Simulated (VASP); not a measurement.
# HfV (Pm-3m) in VASP: single point with PBE

Aim: the single point of HfV with PBE.

All numbers are computed with VASP 6.6.1; they aren't measurements. Logs are shortened: lines on timing, memory, paths and dates and some standing lists are left out, and cuts for length are marked.

### 1 The cell of the first run

Symmetry: Pm-3m, No. 221, cubic system. The conventional cell has a = 3.323 Å, b = 3.323 Å, c = 3.323 Å, α = 90.00°, β = 90.00°, γ = 90.00°. Hf (site symmetry m-3m) has 8 V at 2.88 Å as nearest neighbours. V (site symmetry m-3m) is surrounded by 8 Hf at 2.88 Å.

### 2 Single point, PBE, collinear spin, typed start (Mn -> Hf on all its sites, cell and atoms relaxed)

File INCAR:

```
PREC = Accurate ; ENCUT = 520
EDIFF = 1E-6 ; ISMEAR = 0
SIGMA = 0.1 ; LREAL = F
LASPH = T ; NELM = 150
ALGO = Normal ; ISIF = 2
LWAVE = F ; LCHARG = F
ISPIN = 2 ; MAGMOM = 0.2 1.81
LORBIT = 11 ; LMAXMIX = 4
GGA = PE ; NBANDS = 22
```

File KPOINTS:

```
Automatic mesh
0
Gamma
  12 12 12
```

File POSCAR:

```
HfV
1.0
    3.3229040395      0.0000000000      0.0000000000
    0.0000000000      3.3229040395      0.0000000000
    0.0000000000      0.0000000000      3.3229040395
Hf V
1 1
Direct
    0.0000000000      0.0000000000      0.0000000000
    0.5000000000      0.5000000000      0.5000000000
```

Potentials or basis: VASP PAW PBE potentials, release 64 (Hf_pv, V_sv).

The run is started by

```sh
$ cat potpaw_PBE.64/Hf_pv/POTCAR potpaw_PBE.64/V_sv/POTCAR > POTCAR
$ mpirun -np 1 vasp_std > vasp.out
```

OUTCAR:

```text
PREC = Accurate
   ENCUT = 520
   EDIFF = 1E-6
   ISMEAR = 0
   LREAL = F
   LASPH = T
   NELM = 150
   ISIF = 2
   ISPIN = 2
   LORBIT = 11
   GGA = PE

 ion  position               nearest neighbor table
   1  0.000  0.000  0.000-   2 2.88   2 2.88   2 2.88   2 2.88   2 2.88   2 2.88   2 2.88   2 2.88

   2  0.500  0.500  0.500-   1 2.88   1 2.88   1 2.88   1 2.88   1 2.88   1 2.88   1 2.88   1 2.88

  LATTYP: Found a simple cubic cell.
 ALAT       =     3.3229040395

  Lattice vectors:

 A1 = (   3.3229040395,   0.0000000000,   0.0000000000)
 A2 = (   0.0000000000,   3.3229040395,   0.0000000000)
 A3 = (   0.0000000000,   0.0000000000,   3.3229040395)

Analysis of symmetry for initial positions (statically):
=====================================================================
 Subroutine PRICEL returns:
 Original cell was already a primitive cell.

 Routine SETGRP: Setting up the symmetry group for a
 simple cubic supercell.

 Subroutine GETGRP returns: Found 48 space group operations
 (whereof 48 operations were pure point group operations)
 out of a pool of 48 trial point group operations.

The static configuration has the point symmetry O_h .

Analysis of symmetry for dynamics (positions and initial velocities):
=====================================================================
 Subroutine PRICEL returns:
 Original cell was already a primitive cell.

 Routine SETGRP: Setting up the symmetry group for a
 simple cubic supercell.

 Subroutine GETGRP returns: Found 48 space group operations
 (whereof 48 operations were pure point group operations)
 out of a pool of 48 trial point group operations.

The dynamic configuration has the point symmetry O_h .

Analysis of structural, dynamic, and magnetic symmetry:
=====================================================================
 Subroutine PRICEL returns:
 Original cell was already a primitive cell.

 Routine SETGRP: Setting up the symmetry group for a
 simple cubic supercell.

 Subroutine GETGRP returns: Found 48 space group operations
 (whereof 48 operations were pure point group operations)
 out of a pool of 48 trial point group operations.

The overall configuration has the point symmetry O_h .

 Subroutine INISYM returns: Found 48 space group operations
 (whereof 48 operations are pure point group operations),
 and found     1 'primitive' translations

[... 111 lines left out ...]
   IALGO  =     38    algorithm
   IMIX   =      4    mixing-type and parameters
     AMIX     =   0.40;   BMIX     =  1.00
     AMIX_MAG =   1.60;   BMIX_MAG =  1.00
  volume/ion in A,a.u.               =      18.35       123.80
  Fermi-wavevector in a.u.,A,eV,Ry     =   1.401091  2.647678 26.708994  1.963056
  Thomas-Fermi vector in A             =   2.523987
   LORBIT       =     11    0 simple, 1 ext, 2 COOP (PROOUT), +10 PAW based schemes
   GGA     = PE    functional components
   LHFCALC =     F    Hartree Fock is set to
   AEXX    =    0.0000 exact exchange contribution
   IVDW    =     0    specifies the selected vdW correction
   LEPSILON=     F    determine dielectric tensor
   LRPA    =     F    only Hartree local field effects (RPA)
 spin polarized calculation
 Gauss-broadening in eV      SIGMA  =   0.10
  energy-cutoff  :      520.00
  volume of cell :       36.69
 maximum number of plane-waves:      1021
 NGX is ok and might be reduce to    28
   NGX = 13   NGY = 13   NGZ = 13

 number of electron      22.9999989 magnetization       2.3229565

 Free energy of the ion-electron system (eV)
  ---------------------------------------------------
  ext. energy  EPLUGINS =         0.00000000
  ---------------------------------------------------
  free energy    TOTEN  =       -18.59108112 eV

  energy without entropy =      -18.57745231  energy(sigma->0) =      -18.58426671

 E-fermi :   6.3736     XC(G=0): -11.7648

 val. band max:        6.3689872868   @ k =   0.4167   0.3333   0.0833
 cond. band min:       6.3736573208   @ k =   0.5000   0.0000   0.0000
 fundamental gap:      0.0046700339
 Fermi energy:         6.3735950045

 spin component 1

 k-point     1 :       0.0000    0.0000    0.0000
  band No.  band energies     occupation
      1     -57.9952      1.00000
      2     -31.8354      1.00000
      3     -31.8354      1.00000
      4     -31.8354      1.00000
      5     -23.6088      1.00000
      6     -23.6088      1.00000
[... 589 lines left out ...]
     21      18.3971      0.00000
     22      19.5119      0.00000

 [... further k-points ...]

 spin component 2

 k-point     1 :       0.0000    0.0000    0.0000
  band No.  band energies     occupation
      1     -56.4403      1.00000
      2     -30.2896      1.00000
      3     -30.2896      1.00000
      4     -30.2896      1.00000
      5     -23.5121      1.00000
      6     -23.5121      1.00000
[... 589 lines left out ...]
     21      18.9290      0.00000
     22      19.8222      0.00000

 [... further k-points ...]
[... 5 lines left out ...]
  --------------------------------------------------------------------------------------
  -------------------------------------------------------------------------------------
  Total       -0.0691544     -0.0691544     -0.0691544      0.0000000      0.0000000     -0.0000000
  in kB       -3.0197934     -3.0197934     -3.0197934      0.0000000      0.0000000     -0.0000000
  external PRESSURE =      -3.0197934 kB  Pullay stress =       0.0000000 kB

 VOLUME and BASIS-vectors are now :
 -----------------------------------------------------------------------------
  energy-cutoff  :      520.00
  volume of cell :       36.69
      direct lattice vectors                 reciprocal lattice vectors
     3.322904040  0.000000000  0.000000000     0.300941582  0.000000000  0.000000000
     0.000000000  3.322904040  0.000000000     0.000000000  0.300941582  0.000000000
     0.000000000  0.000000000  3.322904040     0.000000000  0.000000000  0.300941582

 POSITION                                       TOTAL-FORCE (eV/Angst)
 -----------------------------------------------------------------------------------
      0.00000      0.00000      0.00000         0.000000      0.000000      0.000000
      1.66145      1.66145      1.66145         0.000000      0.000000      0.000000
 -----------------------------------------------------------------------------------
    total drift:                                0.000000      0.000000      0.000000

  FREE ENERGIE OF THE ION-ELECTRON SYSTEM (eV)
  ---------------------------------------------------
  free  energy   TOTEN  =       -18.5910811203 eV

  energy  without entropy=      -18.5774523087  energy(sigma->0) =      -18.58426671

 total charge

# of ion       s       p       d       tot
------------------------------------------
    1        0.402   6.398   1.608   8.408
    2        2.299   6.170   3.026  11.495
--------------------------------------------------
tot          2.702  12.568   4.635  19.904

 magnetization (x)

# of ion       s       p       d       tot
------------------------------------------
    1       -0.008   0.141   0.149   0.282
    2        0.020   0.040   1.602   1.662
--------------------------------------------------
tot          0.011   0.181   1.751   1.944
```

Wall time 2.8 min (1 thread of AMD EPYC 7R43 (Zen 3), shared host); peak memory 0.2 GiB.

What came out:

```yaml
Free_energy: -18.5911 eV
Pressure: -0.3 GPa
Band_gap_on_the_k_mesh: none (metal or under the smearing width)
Net_moment: 2.32 μB per cell
Site_moments: Hf +0.28; V +1.66 μB
Valence_electrons_inside_the_program's_atomic_spheres: Hf 8.41; V 11.49
```

Levels at points of the mesh, in eV from the Fermi level:
Spin up:
| k point | band 9 | band 10 | band 11 | band 12 | band 13 | band 14 | band 15 | band 16 | band 17 | band 18 |
| --- | --- | --- | --- | --- | --- | --- | --- | --- | --- | --- |
| (0.00, 0.00, 0.00) | -2.88 | -2.88 | -0.08 | -0.08 | -0.08 | 2.70 | 2.70 | 5.40 | 5.40 | 5.40 |
| (0.50, 0.00, 0.00) | -2.91 | -0.86 | -0.15 | -0.15 | -0.13 | 0.51 | 1.77 | 1.77 | 2.02 | 4.45 |
| (0.50, 0.50, 0.00) | -3.51 | -1.37 | -1.37 | 0.88 | 0.88 | 1.57 | 1.76 | 3.00 | 5.06 | 5.06 |
| (0.50, 0.50, 0.50) | -1.53 | -1.53 | -1.24 | -1.24 | -1.24 | 1.62 | 1.62 | 6.38 | 6.38 | 6.48 |
Spin down:
| k point | band 7 | band 8 | band 9 | band 10 | band 11 | band 12 | band 13 | band 14 |
| --- | --- | --- | --- | --- | --- | --- | --- | --- |
| (0.00, 0.00, 0.00) | -29.89 | -6.59 | -2.40 | -2.40 | 1.48 | 1.48 | 1.48 | 3.24 |
| (0.50, 0.00, 0.00) | -29.88 | -3.55 | -2.20 | -0.02 | 0.00 | 1.58 | 1.58 | 2.20 |
| (0.50, 0.50, 0.00) | -29.85 | -2.93 | -2.68 | -0.12 | -0.12 | 1.47 | 1.47 | 2.56 |
| (0.50, 0.50, 0.50) | -30.12 | -1.03 | -1.03 | -1.03 | 0.19 | 0.19 | 0.19 | 2.61 |

Spin-orbit coupling is left out, which matters for the levels of Hf.
